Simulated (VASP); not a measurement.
# Al2Zn (P-3m1) in VASP: further runs

Runs on Al2Zn. Level: PBEsol. Tasks: single point.

All numbers are computed with VASP 6.6.1; they aren't measurements. Logs are shortened: lines on timing, memory, paths and dates and some standing lists are left out, and cuts for length are marked.

## 1. The cell of the first run

The structure is trigonal, space group P-3m1 (No. 164). The conventional cell has a = 2.795 Å, b = 2.795 Å, c = 6.915 Å, α = 90.00°, β = 90.00°, γ = 120.00°. Within 3.4 Å of Al (site symmetry 3m) lie 9 Al at 2.59 to 2.79 Å and 3 Zn at 2.93 Å. Within 3.7 Å of Zn (site symmetry -3m) lie 6 Zn at 2.79 Å and 6 Al at 2.93 Å.

## 2. Single point, PBEsol

Input file INCAR:

```
PREC = Accurate ; ENCUT = 520
EDIFF = 1E-7 ; ISMEAR = 0
SIGMA = 0.15 ; LREAL = False
LASPH = True ; NELM = 80
ALGO = Fast ; ISIF = 2
LWAVE = False ; LCHARG = False
GGA = PS ; NBANDS = 16
```

Input file KPOINTS:

```
Automatic mesh
0
Gamma
  18 18 6
```

Input file POSCAR:

```
Al2Zn
1.0
    2.7947723337      0.0000000000      0.0000000000
   -1.3973861669      2.4203438388      0.0000000000
    0.0000000000      0.0000000000      6.9148254767
Al Zn
2 1
Direct
    0.3333333333      0.6666666667      0.3531919835
    0.6666666667      0.3333333333      0.6468080165
    0.0000000000      0.0000000000      0.0000000000
```

Potentials or basis: VASP PAW PBE potentials, release 64 (Al, Zn).

Started as:

```console
> cat potpaw_PBE.64/Al/POTCAR potpaw_PBE.64/Zn/POTCAR > POTCAR
> mpirun -np 1 vasp_std > vasp.out
```

OUTCAR:

```text
PREC = Accurate
   ENCUT = 520
   EDIFF = 1E-7
   ISMEAR = 0
   LREAL = False
   LASPH = True
   NELM = 80
   ISIF = 2
   GGA = PS

 ion  position               nearest neighbor table
   1  0.333  0.667  0.353-   2 2.59   2 2.59   2 2.59   3 2.93   3 2.93   3 2.93
   2  0.667  0.333  0.647-   1 2.59   1 2.59   1 2.59   3 2.93   3 2.93   3 2.93
   3  0.000  0.000  0.000-   1 2.93   2 2.93   2 2.93   1 2.93   2 2.93   1 2.93

  LATTYP: Found a hexagonal cell.
 ALAT       =     2.7947723337
 C/A-ratio  =     2.4741999172

  Lattice vectors:

 A1 = (   2.7947723337,   0.0000000000,   0.0000000000)
 A2 = (  -1.3973861669,   2.4203438388,   0.0000000000)
 A3 = (   0.0000000000,   0.0000000000,   6.9148254767)

Analysis of symmetry for initial positions (statically):
=====================================================================
 Subroutine PRICEL returns:
 Original cell was already a primitive cell.

 Routine SETGRP: Setting up the symmetry group for a
 hexagonal supercell.

 Subroutine GETGRP returns: Found 12 space group operations
 (whereof 12 operations were pure point group operations)
 out of a pool of 24 trial point group operations.

The static configuration has the point symmetry D_3d.

Analysis of symmetry for dynamics (positions and initial velocities):
=====================================================================
 Subroutine PRICEL returns:
 Original cell was already a primitive cell.

 Routine SETGRP: Setting up the symmetry group for a
 hexagonal supercell.

 Subroutine GETGRP returns: Found 12 space group operations
 (whereof 12 operations were pure point group operations)
 out of a pool of 24 trial point group operations.

The dynamic configuration has the point symmetry D_3d.

 Subroutine INISYM returns: Found 12 space group operations
 (whereof 12 operations are pure point group operations),
 and found     1 'primitive' translations

----------------------------------------------------------------------------------------

                                     Primitive cell

  volume of cell :      46.7740

  direct lattice vectors                    reciprocal lattice vectors
     2.794772334  0.000000000  0.000000000     0.357810899  0.206582219  0.000000000
    -1.397386167  2.420343839  0.000000000     0.000000000  0.413164437  0.000000000
     0.000000000  0.000000000  6.914825477     0.000000000  0.000000000  0.144616810

  length of vectors
     2.794772334  2.794772334  6.914825477     0.413164437  0.413164437  0.144616810

  position of ions in fractional coordinates (direct lattice)
     0.333333333  0.666666667  0.353191983
     0.666666667  0.333333333  0.646808017
     0.000000000  0.000000000  0.000000000

  ion indices of the primitive-cell ions
   primitive index   ion index
                 1           1
                 2           2
                 3           3

----------------------------------------------------------------------------------------

 KPOINTS: Automatic mesh

Automatic generation of k-mesh.
 Grid dimensions read from file:
 generate k-points for:   18   18    6

 Generating k-lattice:

  Cartesian coordinates                     Fractional coordinates (reciprocal lattice)
     0.019878383  0.011476790  0.000000000     0.055555556 -0.000000000  0.000000000
     0.000000000  0.022953580  0.000000000     0.000000000  0.055555556  0.000000000
     0.000000000  0.000000000  0.024102802     0.000000000  0.000000000  0.166666667

  Length of vectors
     0.022953580  0.022953580  0.024102802

  Shift w.r.t. Gamma in fractional coordinates (k-lattice)
     0.000000000  0.000000000  0.000000000

 Subroutine IBZKPT returns following result:
 ===========================================

 Found    202 irreducible k-points:

 Following reciprocal coordinates:
            Coordinates               Weight
  0.000000  0.000000  0.000000      1.000000
  0.055556  0.000000  0.000000      6.000000
  0.111111  0.000000  0.000000      6.000000
  0.166667  0.000000  0.000000      6.000000
  0.222222  0.000000  0.000000      6.000000
  0.277778  0.000000  0.000000      6.000000
[... 16 lines left out ...]
  0.333333  0.111111  0.000000     12.000000
  0.388889  0.111111  0.000000     12.000000
 [... further k-points ...]
   k-points           NKPTS =    202   k-points in BZ     NKDIM =    202   number of bands    NBANDS=     16
   number of dos      NEDOS =    301   number of ions     NIONS =      3
   total plane-waves  NPLWV =  31104
   dimension x,y,z NGX =    24 NGY =   24 NGZ =   54
   dimension x,y,z NGXF=    48 NGYF=   48 NGZF=  108
   ions per type =               2   1
   NGX,Y,Z   is equivalent  to a cutoff of  14.28, 14.28, 12.98 a.u.
   NGXF,Y,Z  is equivalent  to a cutoff of  28.55, 28.55, 25.97 a.u.
 SYSTEM =  unknown system
   PREC   = accura    normal or accurate (medium, high low for compatibility)
   ISTART =      0    job   : 0-new  1-cont  2-samecut
   ICHARG =      2    charge: 1-file 2-atom 10-const
   ISPIN  =      1    spin polarized calculation?
   LNONCOLLINEAR =      F non collinear calculations
   LSORBIT =      F    spin-orbit coupling
   LASPH  =      T    aspherical Exc in radial PAW
   ENCUT  =  520.0 eV  38.22 Ry    6.18 a.u.   5.20  5.20 12.86*2*pi/ulx,y,z
   NELM   =     80;   NELMIN=  2; NELMDL= -5     # of ELM steps
   EDIFF  = 0.1E-06   stopping-criterion for ELM
   LREAL  =      F    real-space projection
   EDIFFG = 0.1E-05   stopping-criterion for IOM
   NSW    =      0    number of steps for IOM
   IBRION =     -1    ionic relax: 0-MD 1-quasi-New 2-CG
   NFREE  =      0    steps in history (QN), initial steepest desc. (CG)
   ISIF   =      2    stress and relaxation
   ISYM   =      2    0-nonsym 1-usesym 2-fastsym
   POTIM  = 0.5000    time-step for ionic-motion
   TEBEG  =    0.0;   TEEND  =   0.0 temperature during run
   PSTRESS=    0.0 pullay stress
   NELECT =      18.0000    total number of electrons
   NUPDOWN=      -1.0000    fix difference up-down
   EMIN   =  10.00;   EMAX   =-10.00  energy-range for DOS
   EFERMI =   0.00;   METHOD = LEGACY
   ISMEAR =     0;   SIGMA  =   0.15  broadening in eV -4-tet -1-fermi 0-gaus
   EFERMI_NEDOS =   21; number of points for ismear=-14 and -15
   IALGO  =     68    algorithm
   IMIX   =      4    mixing-type and parameters
     AMIX     =   0.40;   BMIX     =  1.00
     AMIX_MAG =   1.60;   BMIX_MAG =  1.00
  volume/ion in A,a.u.               =      15.59       105.22
  Fermi-wavevector in a.u.,A,eV,Ry     =   1.190778  2.250244 19.292408  1.417952
  Thomas-Fermi vector in A             =   2.326855
   LORBIT       =      0    0 simple, 1 ext, 2 COOP (PROOUT), +10 PAW based schemes
   GGA     = PS    functional components
   LHFCALC =     F    Hartree Fock is set to
   AEXX    =    0.0000 exact exchange contribution
   IVDW    =     0    specifies the selected vdW correction
   LEPSILON=     F    determine dielectric tensor
   LRPA    =     F    only Hartree local field effects (RPA)
 non-spin polarized calculation
 RMM-DIIS sequential band-by-band and
 Gauss-broadening in eV      SIGMA  =   0.15
  energy-cutoff  :      520.00
  volume of cell :       46.77
 maximum number of plane-waves:      1288
 NGX is ok and might be reduce to    24
   NGX = 11   NGY = 11   NGZ = 25

 number of electron      17.9999989 magnetization

 Free energy of the ion-electron system (eV)
  ---------------------------------------------------
  ext. energy  EPLUGINS =         0.00000000
  ---------------------------------------------------
  free energy    TOTEN  =        -9.46893468 eV

  energy without entropy =       -9.45712079  energy(sigma->0) =       -9.46302774

 E-fermi :   6.5809     XC(G=0): -10.8196

 val. band max:        6.5755962862   @ k =   0.2778   0.0556   0.3333
 cond. band min:       6.5857731296   @ k =   0.2778   0.2222   0.0000
 fundamental gap:      0.0101768433
 Fermi energy:         6.5808642790

 k-point     1 :       0.0000    0.0000    0.0000
  band No.  band energies     occupation
      1      -4.7989      2.00000
      2      -1.7811      2.00000
      3      -1.1226      2.00000
      4      -0.8456      2.00000
      5      -0.8456      2.00000
      6      -0.6530      2.00000
[... 8 lines left out ...]
     15      20.4949      0.00000
     16      21.4016      0.00000

 k-point     2 :       0.0556    0.0000    0.0000
  band No.  band energies     occupation
      1      -4.7211      2.00000
      2      -1.7174      2.00000
      3      -1.0915      2.00000
      4      -0.8541      2.00000
      5      -0.8291      2.00000
      6      -0.6254      2.00000
[... 8 lines left out ...]
     15      19.7701      0.00000
     16      20.5074      0.00000

 k-point     3 :       0.1111    0.0000    0.0000
  band No.  band energies     occupation
      1      -4.4883      2.00000
      2      -1.5432      2.00000
      3      -1.0319      2.00000
      4      -0.8746      2.00000
      5      -0.7811      2.00000
      6      -0.5303      2.00000
[... 8 lines left out ...]
     15      18.8975      0.00000
     16      19.3536      0.00000

 k-point     4 :       0.1667    0.0000    0.0000
  band No.  band energies     occupation
      1      -4.1022      2.00000
      2      -1.3284      2.00000
      3      -1.0042      2.00000
      4      -0.8863      2.00000
      5      -0.7067      2.00000
      6      -0.5283      2.00000
[... 8 lines left out ...]
     15      17.2053      0.00000
     16      18.6253      0.00000
[... 324 lines left out ...]
 k-point    22 :       0.2778    0.1111    0.0000
  band No.  band energies     occupation
      1      -1.8844      2.00000
      2      -1.1659      2.00000
      3      -1.0680      2.00000
      4      -0.7079      2.00000
      5      -0.6164      2.00000
      6      -0.3955      2.00000
[... 8 lines left out ...]
     15      14.1429      0.00000
     16      14.6945      0.00000

 k-point    23 :       0.3333    0.1111    0.0000
  band No.  band energies     occupation
      1      -1.2898      2.00000
      2      -1.0959      2.00000
      3      -1.0450      2.00000
      4      -0.6378      2.00000
      5      -0.5385      2.00000
      6      -0.2072      2.00000
[... 8 lines left out ...]
     15      13.8098      0.00000
     16      14.2779      0.00000

 k-point    24 :       0.3889    0.1111    0.0000
  band No.  band energies     occupation
      1      -1.2808      2.00000
      2      -1.1101      2.00000
      3      -0.7786      2.00000
      4      -0.6511      2.00000
      5      -0.4015      2.00000
      6       0.5476      2.00000
[... 8 lines left out ...]
     15      13.7391      0.00000
     16      14.0312      0.00000

 [... further k-points ...]

------------------------ aborting loop because EDIFF is reached ----------------------------------------

  FORCE on cell =-STRESS in cart. coord.  units (eV):
  Direction    XX          YY          ZZ          XY          YZ          ZX
  --------------------------------------------------------------------------------------
  -------------------------------------------------------------------------------------
  Total        0.6433008      0.6433008      1.0357775     -0.0000000     -0.0000000     -0.0000000
  in kB       22.0353485     22.0353485     35.4790790     -0.0000000     -0.0000000     -0.0000000
  external PRESSURE =      26.5165920 kB  Pullay stress =       0.0000000 kB

 VOLUME and BASIS-vectors are now :
 -----------------------------------------------------------------------------
  energy-cutoff  :      520.00
  volume of cell :       46.77
      direct lattice vectors                 reciprocal lattice vectors
     2.794772334  0.000000000  0.000000000     0.357810899  0.206582219  0.000000000
    -1.397386167  2.420343839  0.000000000     0.000000000  0.413164437  0.000000000
     0.000000000  0.000000000  6.914825477     0.000000000  0.000000000  0.144616810

 POSITION                                       TOTAL-FORCE (eV/Angst)
 -----------------------------------------------------------------------------------
     -0.00000      1.61356      2.44226        -0.000000      0.000000     -1.682984
      1.39739      0.80678      4.47256         0.000000     -0.000000      1.682984
      0.00000      0.00000      0.00000        -0.000000      0.000000      0.000000
 -----------------------------------------------------------------------------------
    total drift:                               -0.000000      0.000000     -0.000000

  FREE ENERGIE OF THE ION-ELECTRON SYSTEM (eV)
  ---------------------------------------------------
  free  energy   TOTEN  =        -9.4689346834 eV

  energy  without entropy=       -9.4571207922  energy(sigma->0) =       -9.46302774
```

Wall time 1.7 min (1 thread of AMD EPYC 9R45 (Zen 5), shared host); peak memory 0.26 GiB.

Results:

- Free energy: -9.4689 eV
- Pressure: 2.7 GPa
- Largest force: 1.683 eV/Å
- Band gap on the k mesh: zero (bands 9 and 10 overlap by 3.58 eV)

Forces in eV/Å, atoms in the order of the input:
```
Al   0.000  0.000 -1.683
Al   0.000  0.000  1.683
Zn   0.000  0.000  0.000
```

Levels at points of the mesh, in eV from the Fermi level:
```
           k point  band 5  band 6  band 7  band 8  band 9  band 10  band 11  band 12  band 13  band 14
(0.00, 0.00, 0.00)   -7.43   -7.23   -7.08   -7.08    1.34     1.46    11.29    11.29    11.46    11.46
(0.50, 0.00, 0.00)   -6.84   -5.18   -4.97   -2.09   -1.51    -1.08    -0.42     6.06     6.39     6.51
(0.00, 0.00, 0.50)   -7.43   -7.08   -7.08   -4.12   -3.55     7.38     8.32    11.30    11.30    11.63
(0.50, 0.00, 0.50)   -6.84   -5.02   -4.83   -3.14   -2.68     1.78     2.22     2.61     2.80     6.23
```

Caveat: the PAW data sets were made with another functional, which shifts forces and pressure a little.

## 3. Single point, PBEsol

Input file INCAR:

```
SYSTEM = Al2Zn
PREC     = Accurate       ! precision mode
ENCUT    = 520            ! plane-wave cutoff, eV
EDIFF    = 1E-6           ! SCF threshold, eV
ISMEAR   = 0              ! smearing method
SIGMA    = 0.15           ! smearing width, eV
LREAL    = .False.        ! projectors in reciprocal space
LASPH    = .True.         ! aspherical terms in the spheres
NELM     = 60             ! most SCF steps
ALGO     = Fast           ! electronic algorithm
ISIF     = 2              ! what is computed and relaxed
LWAVE    = .False.        ! write WAVECAR
LCHARG   = .False.        ! write CHGCAR
GGA      = PS             ! functional
NBANDS   = 16             ! bands
```

Input file KPOINTS:

```
regular mesh
0
Gamma
  18 18 6
  0 0 0
```

Input file POSCAR:

```
Al2Zn
1.0
    2.6805682273      0.0000000000      0.0000000000
   -1.3402841137      2.3214401814      0.0000000000
    0.0000000000      0.0000000000      7.5165813661
Al Zn
2 1
Direct
    0.3333333333      0.6666666667      0.3049767391
    0.6666666667      0.3333333333      0.6950232609
    0.0000000000      0.0000000000      0.0000000000
```

Potentials or basis: VASP PAW PBE potentials, release 64 (Al, Zn).

Started as:

```console
> cat potpaw_PBE.64/Al/POTCAR potpaw_PBE.64/Zn/POTCAR > POTCAR
> mpirun -np 1 vasp_std > vasp.out
```

It took 64 s on 1 thread of AMD EPYC 9R45 (Zen 5), shared host; peak memory 0.24 GiB.

It converged, with:

| Property | Result |
| --- | --- |
| Free energy | -9.4539 eV |
| Pressure | 4.3 GPa |
| Largest force | 0.610 eV/Å |
| Band gap on the k mesh | zero (bands 9 and 10 overlap by 3.01 eV) |

Forces on the atoms (eV/Å):
```
Al   0.000  0.000  0.610
Al   0.000  0.000 -0.610
Zn   0.000  0.000  0.000
```

Stress tensor (GPa, compression positive):
```
 6.99  0.00  0.00
 0.00  6.99  0.00
 0.00  0.00 -1.13
```

Levels at points of the mesh, in eV from the Fermi level:
```csv
k point,band 5,band 6,band 7,band 8,band 9,band 10,band 11,band 12,band 13,band 14
"(0.00, 0.00, 0.00)",-7.89,-7.46,-7.46,-7.34,-1.17,0.18,11.08,11.82,13.54,13.54
"(0.50, 0.00, 0.00)",-7.15,-4.39,-4.06,-2.96,-1.48,-1.23,-0.24,5.05,5.90,6.25
"(0.00, 0.00, 0.50)",-7.89,-7.46,-7.46,-5.08,-4.81,4.90,5.30,13.89,13.89,13.95
"(0.50, 0.00, 0.50)",-7.15,-4.15,-3.75,-3.58,-2.86,1.18,1.67,1.77,2.63,8.56
```

Caveat: the stress differs along the axes, from -1 to 7 GPa; the PAW data sets were made with another functional, which shifts forces and pressure a little.

## 4. Single point, PBEsol

Input file INCAR:

```
SYSTEM = Al2Zn
PREC = Accurate
ENCUT = 520
EDIFF = 1E-6
ISMEAR = 0
SIGMA = 0.15
LREAL = .FALSE.
LASPH = .TRUE.
NELM = 100
ALGO = Fast
ISIF = 2
LWAVE = .FALSE.
LCHARG = .FALSE.
GGA = PS
NBANDS = 16
```

Input file KPOINTS:

```
regular mesh
0
G
  18 18 6
  0 0 0
```

Input file POSCAR:

```
Al2Zn
1.0
    2.9313174243      0.0000000000      0.0000000000
   -1.4656587122      2.5385953560      0.0000000000
    0.0000000000      0.0000000000      6.2856239529
Al Zn
2 1
Direct
    0.3333333333      0.6666666667      0.3531919835
    0.6666666667      0.3333333333      0.6468080165
    0.0000000000      0.0000000000      0.0000000000
```

Started as:

```console
> cat potpaw_PBE.64/Al/POTCAR potpaw_PBE.64/Zn/POTCAR > POTCAR
> mpirun -np 1 vasp_std > vasp.out
```

Run time: 81 s. Hardware: 1 thread of AMD EPYC 9R45 (Zen 5), shared host; peak memory 0.25 GiB.

The run converged. Its results:

```yaml
Free_energy: -9.3256 eV
Pressure: 4.5 GPa
Largest_force: 2.354 eV/Å
Band_gap_on_the_k_mesh: zero (bands 9 and 10 overlap by 5.26 eV)
```

Forces in eV/Å, atoms in the order of the input:
```
Al   0.000  0.000 -2.354
Al   0.000  0.000  2.354
Zn   0.000  0.000  0.000
```

Stress tensor (GPa, compression positive):
```
 1.54  0.00  0.00
 0.00  1.54  0.00
 0.00  0.00 10.44
```

Levels at points of the mesh, in eV from the Fermi level:
```csv
k point,band 6,band 7,band 8,band 9,band 10,band 11,band 12,band 13
"(0.00, 0.00, 0.00)",-7.25,-7.11,-6.95,3.55,4.11,9.14,9.14,9.63
"(0.50, 0.00, 0.00)",-5.70,-5.26,-2.16,-1.46,-1.32,-0.30,4.42,5.86
"(0.00, 0.00, 0.50)",-7.25,-7.25,-3.17,-1.74,9.17,9.17,10.00,10.00
"(0.50, 0.00, 0.50)",-5.28,-5.14,-3.60,-3.23,2.13,3.15,3.25,3.95
```

Caveat: the stress differs along the axes, from 2 to 10 GPa; the PAW data sets were made with another functional, which shifts forces and pressure a little.

## 5. Overview

| cell | further INCAR settings | gap on the mesh (eV) | pressure (GPa) | largest force (eV/Å) |
| --- | --- | --- | --- | --- |
| a = 2.795, b = 2.795, c = 6.915 Å, angles 90.0, 90.0, 120.0°, 3 atoms, atomic positions A | ALGO = Fast; EDIFF = 1e-07; NBANDS = 16 | none | 2.7 | 1.68 |
| a = 2.681, b = 2.681, c = 7.517 Å, angles 90.0, 90.0, 120.0°, 3 atoms, atomic positions B | ALGO = Fast; EDIFF = 1e-06; NBANDS = 16 | none | 4.3 | 0.61 |
| a = 2.931, b = 2.931, c = 6.286 Å, angles 90.0, 90.0, 120.0°, 3 atoms, atomic positions A | ALGO = Fast; EDIFF = 1e-06; NBANDS = 16 | none | 4.5 | 2.35 |

Alike in all rows: task single point; level PBEsol; potentials or basis VASP PAW PBE potentials, release 64 (Al, Zn); no spin polarisation; k mesh 18 × 18 × 6; cutoff (eV) 520; smearing gaussian 0.15 eV.

Caveats: the PAW data sets were made with another functional, which shifts forces and pressure a little; the stress differs along the axes, from -1 to 7 GPa (at least some runs); the stress differs along the axes, from 2 to 10 GPa (at least some runs).

Absolute energies hang on the potentials; compare differences alone.

The gap in the log of VASP goes by the Fermi energy; the results here count the filled bands.